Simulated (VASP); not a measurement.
The system is CdAg.

```
Cd Ag
1.0
     3.35272    0.00000    0.00000
     0.00000    3.35272    0.00000
     0.00000    0.00000    3.35272
Cd Ag
1 1
Direct
  0.50000 0.50000 0.50000
  0.00000 0.00000 0.00000
```

The cell comes from a database or a generator and needn't be the stable form of this composition.

| Quantity | Value |
| --- | --- |
| Program | VASP 6.6.1 |
| Task | relaxation of cell and atoms |
| Functional | PBE |
| Potentials or basis | VASP PAW PBE potentials, release 64 (Cd, Ag) |
| Cutoff | 600 eV |
| k mesh | 16 × 16 × 16 |
| Occupations | gaussian, width 0.1 eV |
| Spin | no spin polarisation |

At the start: pressure 2.7 GPa; volume 18.84 Å³/atom.

Q: How do energy, volume and symmetry change on relaxing?

A: Over 3 steps the energy falls by 5.0 meV/atom and the volume is 19.47 Å³/atom (+3.3 %); space group Pm-3m (No. 221, to 0.05 Å).

Step by step:
```tsv
step	energy change (eV)	largest force (eV/Å)	pressure (GPa)	volume (Å³)
1	0.0000	0.0000	2.65	37.69
2	-0.0088	0.0000	-0.87	39.41
3	-0.0101	0.0000	-0.02	38.94
```

Final structure:
```
Cd Ag
1.0
     3.38960    0.00000    0.00000
     0.00000    3.38960    0.00000
     0.00000    0.00000    3.38960
Cd Ag
1 1
Direct
  0.50000 0.50000 0.50000
  0.00000 0.00000 0.00000
```

Run time: the PBE cell relaxation behind this (2 atoms in its input) took 1.9 min on one MPI rank of AMD EPYC 9R45 (Zen 5). Launch command: `mpirun -np 1 vasp_std > vasp.out`. The host was shared with other jobs, which can slow a run.
